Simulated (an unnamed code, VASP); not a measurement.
# Cross-check of GdZn between VASP and the unnamed code, part 3 of 3

Aim: how closely do two programs agree when they are given the same cell, functional and k mesh?  The cell comes out of the VASP series on this material, whose earlier steps may have relaxed, scaled or displaced it; both programs get it as it stands.

VASP 6.6.1 and the unnamed code.

So far. Step 4 (Differences): The walks stopped with 0.04 GPa left in the unnamed code and -0.01 GPa in VASP; each walk ends within a tolerance, so the volume difference is uncertain by about these residues over the bulk modulus, most in soft cells.

**5. VASP: relaxation of cell and atoms, PBEsol, DFT+U**

Level of this step: PBEsol, DFT+U (Gd f 6 eV), spin-polarised from a ferromagnetic start (one magnetic atom a cell); plane waves and PAW (Gd, Zn) (VASP).

The relaxed volume is the usual yardstick between codes: its relative difference is about their pressure difference at one cell divided by the bulk modulus. The cell compared in this pair holds 44.64 Å³, against 41.79 Å³ for the pair before.

The input, INCAR:

```
SYSTEM = GdZn
PREC = Accurate
ENCUT = 450
EDIFF = 1E-06
NELM = 150
ISMEAR = 1
SIGMA = 0.15
LREAL = .FALSE.
ALGO = Normal
GGA = PS
NBANDS = 27
ISPIN = 2
MAGMOM = 7 0
LDAU = .TRUE.
LDAUTYPE = 2
LDAUL = 3 -1
LDAUU = 6 0
LDAUJ = 0 0
LDAUPRINT = 1
LASPH = .TRUE.
LMAXMIX = 6
AMIX = 0.2
BMIX = 1E-04
AMIX_MAG = 0.8
BMIX_MAG = 1E-04
LORBIT = 11
LWAVE = .FALSE.
LCHARG = .FALSE.
KPAR = 4
IBRION = 2
NSW = 50
ISIF = 3
EDIFFG = -0.006
```

The input, POSCAR:

```
GdZn
1.0
    3.5472631347      0.0000000000      0.0000000000
    0.0000000000      3.5472631347      0.0000000000
    0.0000000000      0.0000000000      3.5472631347
Gd Zn
1 1
Direct
    0.0000000000      0.0000000000      0.0000000000
    0.5000000000      0.5000000000      0.5000000000
```

The input, KPOINTS:

```
Automatic mesh
0
Gamma
12 12 12
0 0 0
```

The projector-augmented-wave data sets are Gd and Zn (PBE family, release 64).

On the command line:

```sh
> mpirun -np 4 vasp_std
```

Numbers of over 12 decimals in the logs are rounded to 6 here.

The log of the run:

```text
[banner, memory and clock lines left out]
running    4 mpi-ranks, on    1 nodes
[...]
[... a notice as in an earlier step ...]

 LDA part: xc-table for (Slater+PW92), standard interpolation
 POSCAR, INCAR and KPOINTS ok, starting setup
[...]
entering main loop
       N       E                     dE             d eps       ncg     rms          rms(c)
DAV:   1     0.172494061499E+03    0.17249E+03   -0.10298E+04 12266   0.495E+03
DAV:   2     0.164269451196E+02   -0.15607E+03   -0.13481E+03 11653   0.389E+02
DAV:   3    -0.565236547361E+01   -0.22079E+02   -0.21571E+02 12788   0.120E+02
DAV:   4    -0.840044101846E+01   -0.27481E+01   -0.27303E+01 17758   0.293E+01
[...]
DAV:  15    -0.139607664784E+02    0.17897E-04   -0.40160E-05 14199   0.100E-01    0.965E-02
DAV:  16    -0.139607650604E+02    0.14180E-05   -0.88525E-06 12632   0.284E-02    0.509E-02
DAV:  17    -0.139607651231E+02   -0.62704E-07   -0.29010E-06 10485   0.208E-02
   1 F= -.13960765E+02 E0= -.13960991E+02  d E =-.139608E+02  mag=     7.6571
[...]
DAV:   7    -0.139607871565E+02   -0.12225E-05   -0.17378E-05 13924   0.323E-02    0.244E-02
DAV:   8    -0.139607874186E+02   -0.26211E-06   -0.55133E-06 12229   0.328E-02
   2 F= -.13960787E+02 E0= -.13961019E+02  d E =-.222955E-04  mag=     7.6564
 trial-energy change:   -0.000022  1 .order   -0.000028   -0.000089    0.000034
 step:   0.6678(harm=  0.7259)  dis= 0.00000  next Energy=   -13.960793 (dE=-0.281E-04)
[...]
N       E                     dE             d eps       ncg     rms          rms(c)
DAV:   1    -0.139611563087E+02   -0.36915E-03   -0.35378E-03 13160   0.926E-01    0.107E+00
DAV:   2    -0.139609203744E+02    0.23593E-03   -0.50733E-04 13700   0.362E-01    0.417E-01
DAV:   3    -0.139608242794E+02    0.96095E-04   -0.14143E-04 13195   0.259E-01    0.248E-01
DAV:   4    -0.139608064298E+02    0.17850E-04   -0.55474E-05 16477   0.118E-01    0.126E-01
DAV:   5    -0.139608035120E+02    0.29178E-05   -0.26450E-06 11166   0.103E-02    0.883E-02
DAV:   6    -0.139607932694E+02    0.10243E-04   -0.21284E-05 16204   0.510E-02    0.795E-02
DAV:   7    -0.139607932470E+02    0.22435E-07   -0.16308E-06 10966   0.152E-02
   3 F= -.13960793E+02 E0= -.13961023E+02  d E =-.281239E-04  mag=     7.6567
[...]
reached required accuracy - stopping structural energy minimisation
```

OUTCAR, selected parts (step 5):

```text
  Total        0.0066468      0.0066468      0.0066468      0.0000000     -0.0000000     -0.0000000
  in kB        0.2389910      0.2389910      0.2389910      0.0000000     -0.0000000     -0.0000000
  external PRESSURE =       0.2389910 kB  Pullay stress =       0.0000000 kB

 POSITION                                       TOTAL-FORCE (eV/Angst)
 -----------------------------------------------------------------------------------
      0.00000      0.00000      0.00000         0.000000     -0.000000      0.000000
      1.77263      1.77263      1.77263        -0.000000      0.000000     -0.000000
 -----------------------------------------------------------------------------------
    total drift:                               -0.000000      0.000000      0.000000

  FREE ENERGIE OF THE ION-ELECTRON SYSTEM (eV)
  ---------------------------------------------------
  free  energy   TOTEN  =       -13.9607932470 eV

  energy  without entropy=      -13.9614826860  energy(sigma->0) =      -13.96102306

 magnetization (x)
# of ion       s       p       d       f       tot
--------------------------------------------------
    1        0.001  -0.057   0.220   6.910   7.074
    2       -0.024   0.033   0.012   0.000   0.021
--------------------------------------------------
tot         -0.023  -0.024   0.232   6.910   7.094

[... 2 parts as in an earlier step ...]

[... 2 further parts left out ...]
[key lines of the parts left out:]
E-fermi :   3.0878
```

**6. The unnamed code: relaxation of cell and atoms, PBEsol, DFT+U**

The same cell, functional, mesh and smearing now go to the unnamed code, which takes its cutoff from its data sets.

The cell comes out of the VASP series on this material, whose earlier steps may have relaxed, scaled or displaced it; both programs get it as it stands.

The input, input.yaml:

```yaml
crystal:
  lattice:
    - [3.5472631347, 0.0, 0.0]
    - [0.0, 3.5472631347, 0.0]
    - [0.0, 0.0, 3.5472631347]
  atoms:
    - { symbol: Gd, position: [0.0, 0.0, 0.0], spin: 7.0 }
    - { symbol: Zn, position: [0.5, 0.5, 0.5] }
hamiltonian:
  xc: pbesol
  pseudopotentials: { kind: paw }
  hubbard: { sites: [{ species: Gd, l: f, u_eff: 6.0 }] }
magnetization:
  spin_polarized: true
kpoints:
  mp_grid: { grid: [12, 12, 12] }
scf:
  occupations: { method: methfessel_paxton, width: 0.15 }
relax:
  f_tol: 0.01
  max_steps: 60
  cell: { stress_tol: 0.05 }
output:
  forces: true
  stress: true
```

On the command line:

```sh
> dft run input.yaml --threads 4 --pin off --max-ram 9216MiB --backend cpu --events-out ev --progress --plain --runs-dir out
```

The log of the run:

```text
Gd: projections on atomic orbitals take those of the free atom [Kr 4d10] 4f7 5s2 5p6 5d1 6s2, of charge +0.00 (hamiltonian.pseudopotentials.projection_atoms); the dataset's partial waves leave at most 2.5e-4 of an orbital's norm unspanned inside its sphere
[...]
0.000000      -0.000823       0.000000
       -0.000000       0.000000      -0.000823
  P = ⅓ Tr σ = -0.0008 GPa (-0.008 kbar)
--- Relaxed structure (3 steps of the walk, 3 accepted, 1 SCFs on fresh bases) ---
[...]
cell:  # Å, volume = 44.5344 Å³
    - [3.544584, 0, 0]
    - [0, 3.544584, 0]
    - [0, 0, 3.544584]
  atoms:
    - { symbol: Gd, position: [0, 0, 0] }
    - { symbol: Zn, position: [0.5, 0.5, 0.5] }
[key lines of the parts left out:]
SCF converged after 6 iterations
Magnetization: 7.6699 μB (18.8349 up, 11.1651 down)
Free energy (F): -12509.429136 eV
Fermi energy:    12.684917 eV
```

Wall time 12 s (4 threads of Arm Neoverse V2, shared host); peak memory 0.54 GiB.

**7. Comparison**

What differs besides the data sets and the points named for the pairs above, as far as they apply: U acts on the PAW sphere in VASP and on atomic orbitals in the unnamed code, so only states and trends compare. Total energies have different zeros and are not compared.

The two programs side by side:

| quantity | unnamed code | VASP | difference |
| --- | --- | --- | --- |
| volume (Å³) | 44.53 | 44.56 | -0.06 % |
| edge a after relaxation, in the typed setting (Å) | 3.545 | 3.545 | -0.02 % |
| total moment (μB) | 7.67 | 7.66 | +0.01 |
| moment on Gd1 (μB) | 7.27 | 7.07 | +0.20 |

The walks stopped with 0.00 GPa left in the unnamed code and 0.02 GPa in VASP; each walk ends within a tolerance, so the volume difference is uncertain by about these residues over the bulk modulus, most in soft cells.

**8. Results**

- difference in volume (relaxation of cell and atoms, PBEsol with D3(BJ)): 0.21 %
- difference in moment on Gd1 (relaxation of cell and atoms, PBEsol, DFT+U): 0.20 μB

What this shows: The difference in volume is 0.21 % (relaxation of cell and atoms, PBEsol with D3(BJ)), within the 1.2 % picked in this series as the mark of a large difference, as far as the stopping tolerances let one tell. How closely two codes agree says nothing of how well the functional describes the real material.

[Lines on the potential files, build, host, timing and source positions are cut from VASP's logs without a mark.]

[Logs are printed without paths, hosts, clocks, repeated set-up lines and the standing remarks that a program may print on its own settings, such as how far it seeks lower states.]

[Hosts, paths, dates, database ids (printed as entryN), source tags and the programs' standing remarks are cut or masked in the printed files.]
